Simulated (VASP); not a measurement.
# LaIn (Pm-3m) in VASP: a series of runs

Runs on LaIn. Level: PBEsol. Tasks: single point, relaxation of cell and atoms.

Everything below comes from runs of VASP 6.6.1. Logs are shortened: lines on timing, memory, paths and dates and some standing lists are left out, and cuts for length are marked.

**1. The cell of the first run**

Symmetry: Pm-3m, No. 221, cubic system. The conventional cell has a = 3.761 Å, b = 3.761 Å, c = 3.761 Å, α = 90.00°, β = 90.00°, γ = 90.00°. Within 4.3 Å of La (site symmetry m-3m) lie 8 In at 3.26 Å and 6 La at 3.76 Å. In (site symmetry m-3m) has 8 La at 3.26 Å and 6 In at 3.76 Å within 4.3 Å.

**2. Single point, PBEsol**

INCAR reads:

```
ALGO     = Normal         # electronic algorithm
EDIFF    = 1E-7           # SCF threshold, eV
ENCUT    = 520            # plane-wave cutoff, eV
GGA      = PS             # functional
ISIF     = 2              # what is computed and relaxed
ISMEAR   = -1             # smearing method
LASPH    = True           # aspherical terms in the spheres
LCHARG   = True           # write CHGCAR
LELF     = True           # ELF
LREAL    = False          # projectors in reciprocal space
LVHAR    = True         
LWAVE    = False          # write WAVECAR
NBANDS   = 19             # bands
NELM     = 60             # most SCF steps
PREC     = Accurate       # precision mode
SIGMA    = 0.1            # smearing width, eV
```

KPOINTS reads:

```
k-points
0
Gamma
  12 12 12
```

POSCAR reads:

```
LaIn
1.0
    3.7612745082      0.0000000000      0.0000000000
    0.0000000000      3.7612745082      0.0000000000
    0.0000000000      0.0000000000      3.7612745082
La In
1 1
Direct
    0.5000000000      0.5000000000      0.5000000000
    0.0000000000      0.0000000000      0.0000000000
```

Potentials or basis: VASP PAW PBE potentials, release 64 (La, In_d).

Command:

```
cat potpaw_PBE.64/La/POTCAR potpaw_PBE.64/In_d/POTCAR > POTCAR
mpirun -np 1 vasp_std > vasp.out
```

OUTCAR:

```text
EDIFF = 1E-7
   ENCUT = 520
   GGA = PS
   ISIF = 2
   ISMEAR = -1
   LASPH = True
   LREAL = False
   NELM = 60
   PREC = Accurate

 ion  position               nearest neighbor table
   1  0.500  0.500  0.500-   2 3.26   2 3.26   2 3.26   2 3.26   2 3.26   2 3.26   2 3.26   2 3.26

   2  0.000  0.000  0.000-   1 3.26   1 3.26   1 3.26   1 3.26   1 3.26   1 3.26   1 3.26   1 3.26

  LATTYP: Found a simple cubic cell.
 ALAT       =     3.7612745082

  Lattice vectors:

 A1 = (   3.7612745082,   0.0000000000,   0.0000000000)
 A2 = (   0.0000000000,   3.7612745082,   0.0000000000)
 A3 = (   0.0000000000,   0.0000000000,   3.7612745082)

Analysis of symmetry for initial positions (statically):
=====================================================================
 Subroutine PRICEL returns:
 Original cell was already a primitive cell.

 Routine SETGRP: Setting up the symmetry group for a
 simple cubic supercell.

 Subroutine GETGRP returns: Found 48 space group operations
 (whereof 48 operations were pure point group operations)
 out of a pool of 48 trial point group operations.

The static configuration has the point symmetry O_h .

Analysis of symmetry for dynamics (positions and initial velocities):
=====================================================================
 Subroutine PRICEL returns:
 Original cell was already a primitive cell.

 Routine SETGRP: Setting up the symmetry group for a
 simple cubic supercell.

 Subroutine GETGRP returns: Found 48 space group operations
 (whereof 48 operations were pure point group operations)
 out of a pool of 48 trial point group operations.

The dynamic configuration has the point symmetry O_h .

 Subroutine INISYM returns: Found 48 space group operations
 (whereof 48 operations are pure point group operations),
 and found     1 'primitive' translations

----------------------------------------------------------------------------------------

                                     Primitive cell

  volume of cell :      53.2114

  direct lattice vectors                    reciprocal lattice vectors
     3.761274508  0.000000000  0.000000000     0.265867327  0.000000000  0.000000000
     0.000000000  3.761274508  0.000000000     0.000000000  0.265867327  0.000000000
     0.000000000  0.000000000  3.761274508     0.000000000  0.000000000  0.265867327

  length of vectors
     3.761274508  3.761274508  3.761274508     0.265867327  0.265867327  0.265867327

  position of ions in fractional coordinates (direct lattice)
     0.500000000  0.500000000  0.500000000
     0.000000000  0.000000000  0.000000000

  ion indices of the primitive-cell ions
   primitive index   ion index
                 1           1
                 2           2

----------------------------------------------------------------------------------------

 KPOINTS: k-points

Automatic generation of k-mesh.
 Grid dimensions read from file:
 generate k-points for:   12   12   12

 Generating k-lattice:

  Cartesian coordinates                     Fractional coordinates (reciprocal lattice)
     0.022155611  0.000000000  0.000000000     0.083333333  0.000000000  0.000000000
     0.000000000  0.022155611  0.000000000     0.000000000  0.083333333  0.000000000
     0.000000000  0.000000000  0.022155611     0.000000000  0.000000000  0.083333333

  Length of vectors
     0.022155611  0.022155611  0.022155611

  Shift w.r.t. Gamma in fractional coordinates (k-lattice)
     0.000000000  0.000000000  0.000000000

 Subroutine IBZKPT returns following result:
 ===========================================

 Found     84 irreducible k-points:

 Following reciprocal coordinates:
            Coordinates               Weight
  0.000000  0.000000  0.000000      1.000000
  0.083333  0.000000  0.000000      6.000000
  0.166667  0.000000  0.000000      6.000000
  0.250000  0.000000  0.000000      6.000000
  0.333333  0.000000  0.000000      6.000000
  0.416667  0.000000  0.000000      6.000000
[... 16 lines left out ...]
  0.333333  0.333333  0.000000     12.000000
  0.416667  0.333333  0.000000     24.000000
 [... further k-points ...]
   k-points           NKPTS =     84   k-points in BZ     NKDIM =     84   number of bands    NBANDS=     19
   number of dos      NEDOS =    301   number of ions     NIONS =      2
   total plane-waves  NPLWV =  21952
   dimension x,y,z NGX =    28 NGY =   28 NGZ =   28
   dimension x,y,z NGXF=    56 NGYF=   56 NGZF=   56
   ions per type =               1   1
   NGX,Y,Z   is equivalent  to a cutoff of  12.38, 12.38, 12.38 a.u.
   NGXF,Y,Z  is equivalent  to a cutoff of  24.75, 24.75, 24.75 a.u.
 SYSTEM =  unknown system
   PREC   = accura    normal or accurate (medium, high low for compatibility)
   ISTART =      0    job   : 0-new  1-cont  2-samecut
   ICHARG =      2    charge: 1-file 2-atom 10-const
   ISPIN  =      1    spin polarized calculation?
   LNONCOLLINEAR =      F non collinear calculations
   LSORBIT =      F    spin-orbit coupling
   LASPH  =      T    aspherical Exc in radial PAW
   ENCUT  =  520.0 eV  38.22 Ry    6.18 a.u.   6.99  6.99  6.99*2*pi/ulx,y,z
   NELM   =     60;   NELMIN=  2; NELMDL= -5     # of ELM steps
   EDIFF  = 0.1E-06   stopping-criterion for ELM
   LREAL  =      F    real-space projection
   EDIFFG = 0.1E-05   stopping-criterion for IOM
   NSW    =      0    number of steps for IOM
   IBRION =     -1    ionic relax: 0-MD 1-quasi-New 2-CG
   NFREE  =      0    steps in history (QN), initial steepest desc. (CG)
   ISIF   =      2    stress and relaxation
   ISYM   =      2    0-nonsym 1-usesym 2-fastsym
   POTIM  = 0.5000    time-step for ionic-motion
   TEBEG  =    0.0;   TEEND  =   0.0 temperature during run
   PSTRESS=    0.0 pullay stress
   NELECT =      24.0000    total number of electrons
   NUPDOWN=      -1.0000    fix difference up-down
   EMIN   =  10.00;   EMAX   =-10.00  energy-range for DOS
   EFERMI =   0.00;   METHOD = LEGACY
   ISMEAR =    -1;   SIGMA  =   0.10  broadening in eV -4-tet -1-fermi 0-gaus
   EFERMI_NEDOS =   21; number of points for ismear=-14 and -15
   IALGO  =     38    algorithm
   IMIX   =      4    mixing-type and parameters
     AMIX     =   0.40;   BMIX     =  1.00
     AMIX_MAG =   1.60;   BMIX_MAG =  1.00
  volume/ion in A,a.u.               =      26.61       179.54
  Fermi-wavevector in a.u.,A,eV,Ry     =   1.255481  2.372515 21.445953  1.576233
  Thomas-Fermi vector in A             =   2.389236
   LORBIT       =      0    0 simple, 1 ext, 2 COOP (PROOUT), +10 PAW based schemes
   GGA     = PS    functional components
   LHFCALC =     F    Hartree Fock is set to
   AEXX    =    0.0000 exact exchange contribution
   IVDW    =     0    specifies the selected vdW correction
   LEPSILON=     F    determine dielectric tensor
   LRPA    =     F    only Hartree local field effects (RPA)
 non-spin polarized calculation
  energy-cutoff  :      520.00
  volume of cell :       53.21
 maximum number of plane-waves:      1472
 NGX is ok and might be reduce to    28
   NGX = 13   NGY = 13   NGZ = 13

 number of electron      23.9999996 magnetization

 Free energy of the ion-electron system (eV)
  ---------------------------------------------------
  ext. energy  EPLUGINS =         0.00000000
  ---------------------------------------------------
  free energy    TOTEN  =        -9.29219609 eV

  energy without entropy =       -9.25650356  energy(sigma->0) =       -9.27434982

 E-fermi :   9.3585     XC(G=0): -10.7650

 val. band max:        9.3307868929   @ k =   0.5000   0.0833   0.0000
 cond. band min:       9.3635837154   @ k =   0.4167   0.1667   0.0000
 fundamental gap:      0.0327968226
 Fermi energy:         9.3585447892

 k-point     1 :       0.0000    0.0000    0.0000
  band No.  band energies     occupation
      1     -23.2022      2.00000
      2      -6.6406      2.00000
      3      -6.6406      2.00000
      4      -6.6406      2.00000
      5      -4.8860      2.00000
      6      -4.8860      2.00000
[... 11 lines left out ...]
     18      11.5451      0.00000
     19      11.8165      0.00000

 k-point     2 :       0.0833    0.0000    0.0000
  band No.  band energies     occupation
      1     -23.1974      2.00000
      2      -6.7126      2.00000
      3      -6.6425      2.00000
      4      -6.6425      2.00000
      5      -4.8849      2.00000
      6      -4.8722      2.00000
[... 11 lines left out ...]
     18      11.5477      0.00000
     19      11.8133      0.00000

 k-point     3 :       0.1667    0.0000    0.0000
  band No.  band energies     occupation
      1     -23.1843      2.00000
      2      -6.9008      2.00000
      3      -6.6476      2.00000
      4      -6.6476      2.00000
      5      -4.8819      2.00000
      6      -4.8362      2.00000
[... 11 lines left out ...]
     18      11.5600      0.00000
     19      11.8046      0.00000

 k-point     4 :       0.2500    0.0000    0.0000
  band No.  band energies     occupation
      1     -23.1664      2.00000
      2      -7.1410      2.00000
      3      -6.6546      2.00000
      4      -6.6546      2.00000
      5      -4.8778      2.00000
      6      -4.7991      2.00000
[... 11 lines left out ...]
     18      11.5844      0.00000
     19      11.7930      0.00000

 k-point     5 :       0.3333    0.0000    0.0000
  band No.  band energies     occupation
      1     -23.1483      2.00000
      2      -7.3654      2.00000
      3      -6.6616      2.00000
      4      -6.6616      2.00000
      5      -4.8736      2.00000
      6      -4.7972      2.00000
[... 11 lines left out ...]
     18      11.6126      0.00000
     19      11.7816      0.00000
[... 334 lines left out ...]
      2      -7.4177      2.00000
      3      -7.0218      2.00000
      4      -6.5783      2.00000
      5      -4.8327      2.00000
      6      -4.8271      2.00000
[... 11 lines left out ...]
     18      11.7700      0.00000
     19      11.7751      0.00000

 k-point    22 :       0.5000    0.2500    0.0000
  band No.  band energies     occupation
      1     -23.0975      2.00000
      2      -7.4664      2.00000
      3      -7.0153      2.00000
      4      -6.5729      2.00000
      5      -4.8301      2.00000
      6      -4.8242      2.00000
[... 11 lines left out ...]
     18      11.7724      0.00000
     19      11.7781      0.00000

 k-point    23 :       0.3333    0.3333    0.0000
  band No.  band energies     occupation
      1     -23.0980      2.00000
      2      -7.2684      2.00000
      3      -7.1922      2.00000
      4      -6.5578      2.00000
      5      -4.8401      2.00000
      6      -4.8350      2.00000
[... 11 lines left out ...]
     18      11.7737      0.00000
     19      11.8396      0.00000

 k-point    24 :       0.4167    0.3333    0.0000
  band No.  band energies     occupation
      1     -23.0855      2.00000
      2      -7.3645      2.00000
      3      -7.1940      2.00000
      4      -6.5311      2.00000
      5      -4.8413      2.00000
      6      -4.8397      2.00000
[... 11 lines left out ...]
     18      11.7830      0.00000
     19      11.8935      0.00000

 [... further k-points ...]

------------------------ aborting loop because EDIFF is reached ----------------------------------------

  FORCE on cell =-STRESS in cart. coord.  units (eV):
  Direction    XX          YY          ZZ          XY          YZ          ZX
  --------------------------------------------------------------------------------------
  -------------------------------------------------------------------------------------
  Total        2.3064623      2.3064623      2.3064623     -0.0000000     -0.0000000      0.0000000
  in kB       69.4467372     69.4467372     69.4467372     -0.0000000     -0.0000000      0.0000000
  external PRESSURE =      69.4467372 kB  Pullay stress =       0.0000000 kB

 VOLUME and BASIS-vectors are now :
 -----------------------------------------------------------------------------
  energy-cutoff  :      520.00
  volume of cell :       53.21
      direct lattice vectors                 reciprocal lattice vectors
     3.761274508  0.000000000  0.000000000     0.265867327  0.000000000  0.000000000
     0.000000000  3.761274508  0.000000000     0.000000000  0.265867327  0.000000000
     0.000000000  0.000000000  3.761274508     0.000000000  0.000000000  0.265867327

 POSITION                                       TOTAL-FORCE (eV/Angst)
 -----------------------------------------------------------------------------------
      1.88064      1.88064      1.88064         0.000000      0.000000      0.000000
      0.00000      0.00000      0.00000         0.000000      0.000000      0.000000
 -----------------------------------------------------------------------------------
    total drift:                               -0.000000      0.000000      0.000000

  FREE ENERGIE OF THE ION-ELECTRON SYSTEM (eV)
  ---------------------------------------------------
  free  energy   TOTEN  =        -9.2921960881 eV

  energy  without entropy=       -9.2565035602  energy(sigma->0) =       -9.27434982
```

It took 46 s on 1 thread of Intel Xeon Platinum 8488C (Sapphire Rapids), shared host; peak memory 0.24 GiB.

Results:

| Item | Value |
| --- | --- |
| Free energy | -9.2922 eV |
| Pressure | 6.9 GPa |
| Band gap on the k mesh | zero (bands 12 and 13 overlap by 3.02 eV) |

Caveat: the cell stands under pressure; the PAW data sets were made with another functional, which shifts forces and pressure a little; spin-orbit coupling is left out, which moves the levels of the heavy elements.

(Part 1 of 2 ends here.)

The gap in the log of VASP goes by the Fermi energy; the results here count the filled bands.